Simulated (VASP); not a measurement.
# Sn3Bi (Fm-3m) in VASP: a series of runs, part 2 of 2

VASP 6.6.1. The steps go on from the part before.

## 3. Single point, r2SCAN (29.16 Å³/atom)

This run uses another cell than the first one, of 29.16 Å³/atom.

Contents of POSCAR:

```
Sn3Bi
1.0
    0.0000000000      3.8780739213      3.8780739213
    3.8780739213      0.0000000000      3.8780739213
    3.8780739213      3.8780739213      0.0000000000
Sn Bi
3 1
Direct
    0.0000000000      0.0000000000      0.0000000000
    0.2500000000      0.2500000000      0.2500000000
    0.7500000000      0.7500000000      0.7500000000
    0.5000000000      0.5000000000      0.5000000000
```

Contents of INCAR.step1:

```
SYSTEM = Sn3Bi
ALGO     = Normal         ! electronic algorithm
EDIFF    = 1E-4           ! SCF threshold, eV
ENCUT    = 520            ! plane-wave cutoff, eV
GGA      = PE             ! functional
ISMEAR   = 0              ! smearing method
LASPH    = .True.         ! aspherical terms in the spheres
LCHARG   = .False.        ! write CHGCAR
LREAL    = .False.        ! projectors in reciprocal space
LWAVE    = .True.         ! write WAVECAR
NBANDS   = 36             ! bands
NELM     = 100            ! most SCF steps
PREC     = Accurate       ! precision mode
SIGMA    = 0.1            ! smearing width, eV
```

Contents of INCAR.step2:

```
SYSTEM = Sn3Bi
ALGO     = Normal         ! electronic algorithm
EDIFF    = 1E-7           ! SCF threshold, eV
ENCUT    = 520            ! plane-wave cutoff, eV
ISIF     = 2              ! what is computed and relaxed
ISMEAR   = 0              ! smearing method
ISTART   = 1            
LASPH    = .True.         ! aspherical terms in the spheres
LCHARG   = .True.         ! write CHGCAR
LELF     = .True.         ! ELF
LMIXTAU  = .True.       
LREAL    = .False.        ! projectors in reciprocal space
LVHAR    = .True.       
LWAVE    = .False.        ! write WAVECAR
METAGGA  = R2SCAN         ! meta-GGA
NBANDS   = 36             ! bands
NELM     = 100            ! most SCF steps
PREC     = Accurate       ! precision mode
SIGMA    = 0.1            ! smearing width, eV
```

Contents of KPOINTS:

```
k-points
0
Gamma
  10 10 10
  0 0 0
```

Potentials or basis: VASP PAW PBE potentials, release 64 (Sn_d, Bi_d).

On the command line:

```bash
> cat potpaw_PBE.64/Sn_d/POTCAR potpaw_PBE.64/Bi_d/POTCAR > POTCAR
> cp INCAR.step1 INCAR
> mpirun -np 1 vasp_std > vasp.out
> cp INCAR.step2 INCAR
> mpirun -np 1 vasp_std > vasp.out
```

OUTCAR:

```text
SYSTEM = Sn3Bi
   EDIFF = 1E-7
   ENCUT = 520
   ISIF = 2
   ISMEAR = 0
   ISTART = 1
   LASPH = .True.
   LREAL = .False.
   METAGGA = R2SCAN
   NELM = 100
   PREC = Accurate

 ion  position               nearest neighbor table
   1  0.000  0.000  0.000-   3 3.36   3 3.36   3 3.36   2 3.36   2 3.36   2 3.36   3 3.36   2 3.36

   2  0.250  0.250  0.250-   1 3.36   1 3.36   1 3.36   4 3.36   4 3.36   4 3.36   4 3.36   1 3.36

   3  0.750  0.750  0.750-   4 3.36   4 3.36   4 3.36   1 3.36   1 3.36   1 3.36   4 3.36   1 3.36

   4  0.500  0.500  0.500-   2 3.36   2 3.36   2 3.36   3 3.36   3 3.36   3 3.36   3 3.36   2 3.36

  LATTYP: Found a face centered cubic cell.
 ALAT       =     7.7561478426

  Lattice vectors:

 A1 = (   0.0000000000,   3.8780739213,   3.8780739213)
 A2 = (   3.8780739213,   0.0000000000,   3.8780739213)
 A3 = (   3.8780739213,   3.8780739213,   0.0000000000)

Analysis of symmetry for initial positions (statically):
=====================================================================
 Subroutine PRICEL returns:
 Original cell was already a primitive cell.

 Routine SETGRP: Setting up the symmetry group for a
 face centered cubic supercell.

 Subroutine GETGRP returns: Found 48 space group operations
 (whereof 48 operations were pure point group operations)
 out of a pool of 48 trial point group operations.

The static configuration has the point symmetry O_h .

Analysis of symmetry for dynamics (positions and initial velocities):
=====================================================================
 Subroutine PRICEL returns:
 Original cell was already a primitive cell.

 Routine SETGRP: Setting up the symmetry group for a
 face centered cubic supercell.

 Subroutine GETGRP returns: Found 48 space group operations
 (whereof 48 operations were pure point group operations)
 out of a pool of 48 trial point group operations.

The dynamic configuration has the point symmetry O_h .

 Subroutine INISYM returns: Found 48 space group operations
 (whereof 48 operations are pure point group operations),
 and found     1 'primitive' translations

----------------------------------------------------------------------------------------

                                     Primitive cell

  volume of cell :     116.6483

  direct lattice vectors                    reciprocal lattice vectors
     0.000000000  3.878073921  3.878073921    -0.128929982  0.128929982  0.128929982
     3.878073921  0.000000000  3.878073921     0.128929982 -0.128929982  0.128929982
     3.878073921  3.878073921  0.000000000     0.128929982  0.128929982 -0.128929982

  length of vectors
     5.484424735  5.484424735  5.484424735     0.223313279  0.223313279  0.223313279

  position of ions in fractional coordinates (direct lattice)
     0.000000000  0.000000000  0.000000000
     0.250000000  0.250000000  0.250000000
     0.750000000  0.750000000  0.750000000
     0.500000000  0.500000000  0.500000000

  ion indices of the primitive-cell ions
   primitive index   ion index
                 1           1
                 2           2
                 3           3
                 4           4

----------------------------------------------------------------------------------------

 KPOINTS: k-points

Automatic generation of k-mesh.
 Grid dimensions read from file:
 generate k-points for:   10   10   10

 Generating k-lattice:

  Cartesian coordinates                     Fractional coordinates (reciprocal lattice)
    -0.012892998  0.012892998  0.012892998     0.100000000  0.000000000  0.000000000
     0.012892998 -0.012892998  0.012892998     0.000000000  0.100000000  0.000000000
     0.012892998  0.012892998 -0.012892998     0.000000000  0.000000000  0.100000000

  Length of vectors
     0.022331328  0.022331328  0.022331328

  Shift w.r.t. Gamma in fractional coordinates (k-lattice)
     0.000000000  0.000000000  0.000000000

 Subroutine IBZKPT returns following result:
 ===========================================

 Found     47 irreducible k-points:

 Following reciprocal coordinates:
            Coordinates               Weight
  0.000000  0.000000  0.000000      1.000000
  0.100000  0.000000  0.000000      8.000000
  0.200000  0.000000  0.000000      8.000000
  0.300000  0.000000  0.000000      8.000000
  0.400000  0.000000  0.000000      8.000000
  0.500000  0.000000  0.000000      4.000000
[... 16 lines left out ...]
  0.300000  0.300000  0.000000      6.000000
  0.400000  0.300000  0.000000     24.000000
 [... further k-points ...]
   k-points           NKPTS =     47   k-points in BZ     NKDIM =     47   number of bands    NBANDS=     36
   number of dos      NEDOS =    301   number of ions     NIONS =      4
   total plane-waves  NPLWV =  74088
   dimension x,y,z NGX =    42 NGY =   42 NGZ =   42
   dimension x,y,z NGXF=    84 NGYF=   84 NGZF=   84
   ions per type =               3   1
   NGX,Y,Z   is equivalent  to a cutoff of  12.73, 12.73, 12.73 a.u.
   NGXF,Y,Z  is equivalent  to a cutoff of  25.46, 25.46, 25.46 a.u.
 SYSTEM =  Sn3Bi
   PREC   = accura    normal or accurate (medium, high low for compatibility)
   ISTART =      1    job   : 0-new  1-cont  2-samecut
   ICHARG =      0    charge: 1-file 2-atom 10-const
   ISPIN  =      1    spin polarized calculation?
   LNONCOLLINEAR =      F non collinear calculations
   LSORBIT =      F    spin-orbit coupling
   LASPH  =      T    aspherical Exc in radial PAW
   ENCUT  =  520.0 eV  38.22 Ry    6.18 a.u.  10.20 10.20 10.20*2*pi/ulx,y,z
   NELM   =    100;   NELMIN=  2; NELMDL=  0     # of ELM steps
   EDIFF  = 0.1E-06   stopping-criterion for ELM
   LREAL  =      F    real-space projection
   EDIFFG = 0.1E-05   stopping-criterion for IOM
   NSW    =      0    number of steps for IOM
   IBRION =     -1    ionic relax: 0-MD 1-quasi-New 2-CG
   NFREE  =      0    steps in history (QN), initial steepest desc. (CG)
   ISIF   =      2    stress and relaxation
   ISYM   =      2    0-nonsym 1-usesym 2-fastsym
   POTIM  = 0.5000    time-step for ionic-motion
   TEBEG  =    0.0;   TEEND  =   0.0 temperature during run
   PSTRESS=    0.0 pullay stress
   NELECT =      57.0000    total number of electrons
   NUPDOWN=      -1.0000    fix difference up-down
   EMIN   =  10.00;   EMAX   =-10.00  energy-range for DOS
   EFERMI =   0.00;   METHOD = LEGACY
   ISMEAR =     0;   SIGMA  =   0.10  broadening in eV -4-tet -1-fermi 0-gaus
   EFERMI_NEDOS =   21; number of points for ismear=-14 and -15
   IALGO  =     38    algorithm
   IMIX   =      4    mixing-type and parameters
     AMIX     =   0.40;   BMIX     =  1.00
     AMIX_MAG =   1.60;   BMIX_MAG =  1.00
  volume/ion in A,a.u.               =      29.16       196.80
  Fermi-wavevector in a.u.,A,eV,Ry     =   1.289458  2.436721 22.622416  1.662701
  Thomas-Fermi vector in A             =   2.421349
   LORBIT       =      0    0 simple, 1 ext, 2 COOP (PROOUT), +10 PAW based schemes
   METAGGA = R2SCAN    functional components
   LHFCALC =     F    Hartree Fock is set to
   AEXX    =    0.0000 exact exchange contribution
   IVDW    =     0    specifies the selected vdW correction
   LEPSILON=     F    determine dielectric tensor
   LRPA    =     F    only Hartree local field effects (RPA)
 non-spin polarized calculation
 Gauss-broadening in eV      SIGMA  =   0.10
  energy-cutoff  :      520.00
  volume of cell :      116.65
 maximum number of plane-waves:      3170
 NGX is ok and might be reduce to    42
   NGX = 21   NGY = 21   NGZ = 21

 number of electron      57.0000012 magnetization

 Free energy of the ion-electron system (eV)
  ---------------------------------------------------
  ext. energy  EPLUGINS =         0.00000000
  ---------------------------------------------------
  free energy    TOTEN  =      -131.73395806 eV

  energy without entropy =     -131.72666081  energy(sigma->0) =     -131.73030944

 E-fermi :   7.5670     XC(G=0): -11.0149

 val. band max:        7.5247454149   @ k =  -0.4000   0.2000   0.0000
 cond. band min:       7.6011908598   @ k =  -0.2000   0.2000   0.0000
 fundamental gap:      0.0764454450
 Fermi energy:         7.5669984942

 k-point     1 :       0.0000    0.0000    0.0000
  band No.  band energies     occupation
      1     -16.0468      2.00000
      2     -16.0468      2.00000
      3     -16.0468      2.00000
      4     -16.0338      2.00000
      5     -16.0338      2.00000
      6     -14.6585      2.00000
[... 28 lines left out ...]
     35      11.7305      0.00000
     36      14.8651      0.00000
[... 866 lines left out ...]
      6     -14.6725      2.00000
[... 28 lines left out ...]
     35      11.4116      0.00000
     36      12.1861      0.00000

 [... further k-points ...]
[... 5 lines left out ...]
  --------------------------------------------------------------------------------------
  -------------------------------------------------------------------------------------
  Total       -1.0700947     -1.0700947     -1.0700947      0.0000000      0.0000000     -0.0000000
  in kB      -14.6978747    -14.6978747    -14.6978747      0.0000000      0.0000000     -0.0000000
  external PRESSURE =     -14.6978747 kB  Pullay stress =       0.0000000 kB

 VOLUME and BASIS-vectors are now :
 -----------------------------------------------------------------------------
  energy-cutoff  :      520.00
  volume of cell :      116.65
      direct lattice vectors                 reciprocal lattice vectors
     0.000000000  3.878073921  3.878073921    -0.128929982  0.128929982  0.128929982
     3.878073921  0.000000000  3.878073921     0.128929982 -0.128929982  0.128929982
     3.878073921  3.878073921  0.000000000     0.128929982  0.128929982 -0.128929982

 POSITION                                       TOTAL-FORCE (eV/Angst)
 -----------------------------------------------------------------------------------
      0.00000      0.00000      0.00000        -0.000000      0.000000     -0.000000
      1.93904      1.93904      1.93904        -0.000000      0.000000      0.000000
      5.81711      5.81711      5.81711         0.000000     -0.000000      0.000000
      3.87807      3.87807      3.87807        -0.000000      0.000000     -0.000000
 -----------------------------------------------------------------------------------
    total drift:                               -0.000000     -0.000000      0.000000

  FREE ENERGIE OF THE ION-ELECTRON SYSTEM (eV)
  ---------------------------------------------------
  free  energy   TOTEN  =      -131.7339580646 eV

  energy  without entropy=     -131.7266608100  energy(sigma->0) =     -131.73030944
```

Run time: 28 min. Hardware: 1 thread of Oxide Virtual Turin-like, shared host; peak memory 0.36 GiB.

Results:

* Free energy: -131.7340 eV
* Pressure: -1.5 GPa
* Band gap on the k mesh: zero (an odd number of electrons rules out a gap without spin polarisation)

Caveat: the PAW data sets were made with another functional, which shifts forces and pressure a little; spin-orbit coupling is left out, which moves the levels of the heavy elements.

## 4. Single point, r2SCAN (30.01 Å³/atom)

This run uses another cell than the first one, of 30.01 Å³/atom.

Contents of POSCAR:

```
Sn3Bi
1.0
    0.0000000000      3.9153653813      3.9153653813
    3.9153653813      0.0000000000      3.9153653813
    3.9153653813      3.9153653813      0.0000000000
Sn Bi
3 1
Direct
    0.0000000000      0.0000000000      0.0000000000
    0.2500000000      0.2500000000      0.2500000000
    0.7500000000      0.7500000000      0.7500000000
    0.5000000000      0.5000000000      0.5000000000
```

Contents of INCAR.step1:

```
SYSTEM = Sn3Bi
PREC = Accurate
ENCUT = 520
ISMEAR = 0
SIGMA = 0.1
LREAL = .FALSE.
LASPH = .TRUE.
NELM = 80
NBANDS = 36
GGA = PE
ALGO = Normal
EDIFF = 1E-4
LWAVE = .TRUE.
LCHARG = .FALSE.
```

Contents of INCAR.step2:

```
SYSTEM = Sn3Bi
PREC = Accurate
ENCUT = 520
EDIFF = 1E-6
ISMEAR = 0
SIGMA = 0.1
LREAL = .FALSE.
LASPH = .TRUE.
NELM = 80
ALGO = Normal
ISIF = 2
LWAVE = .FALSE.
LCHARG = .FALSE.
METAGGA = R2SCAN
LMIXTAU = .TRUE.
NBANDS = 36
ISTART = 1
```

Contents of KPOINTS:

```
regular mesh
0
G
  10 10 10
  0 0 0
```

On the command line:

```bash
> cat potpaw_PBE.64/Sn_d/POTCAR potpaw_PBE.64/Bi_d/POTCAR > POTCAR
> cp INCAR.step1 INCAR
> mpirun -np 1 vasp_std > vasp.out
> cp INCAR.step2 INCAR
> mpirun -np 1 vasp_std > vasp.out
```

It took 19 min on 1 thread of Oxide Virtual Turin-like, shared host; peak memory 0.35 GiB.

Results (log left out):

| Quantity | Value |
| --- | --- |
| Free energy | -131.6911 eV |
| Pressure | -2.7 GPa |
| Band gap on the k mesh | zero (an odd number of electrons rules out a gap without spin polarisation) |

Levels at points of the mesh, in eV from the Fermi level:
| k point | band 25 | band 26 | band 27 | band 28 | band 29 | band 30 | band 31 | band 32 | band 33 | band 34 |
| --- | --- | --- | --- | --- | --- | --- | --- | --- | --- | --- |
| (0.00, 0.00, 0.00) | -2.00 | -2.00 | -2.00 | -1.35 | -1.35 | -1.35 | -0.75 | -0.75 | -0.75 | 4.18 |
| (0.50, 0.00, 0.00) | -2.78 | -2.78 | -2.19 | -2.19 | 0.08 | 0.20 | 2.71 | 2.71 | 3.18 | 3.18 |
| (0.50, 0.50, 0.00) | -4.54 | -4.54 | 1.13 | 1.25 | 1.65 | 1.65 | 2.24 | 2.24 | 2.85 | 3.25 |

Caveat: the PAW data sets were made with another functional, which shifts forces and pressure a little; spin-orbit coupling is left out, which moves the levels of the heavy elements.

## 5. Overview

| cell | gap on the mesh (eV) | pressure (GPa) |
| --- | --- | --- |
| a = 5.431 Å, angles 60.0°, 4 atoms | none | 0.0 |
| a = 5.484 Å, angles 60.0°, 4 atoms | none | -1.5 |
| a = 5.537 Å, angles 60.0°, 4 atoms | none | -2.7 |

Alike in all rows: task single point; level r2SCAN; potentials or basis VASP PAW PBE potentials, release 64 (Sn_d, Bi_d); no spin polarisation; k mesh 10 × 10 × 10; cutoff (eV) 520; smearing gaussian 0.1 eV.

Caveats: the PAW data sets were made with another functional, which shifts forces and pressure a little; spin-orbit coupling is left out, which moves the levels of the heavy elements.

Absolute energies hang on the potentials; compare differences alone.
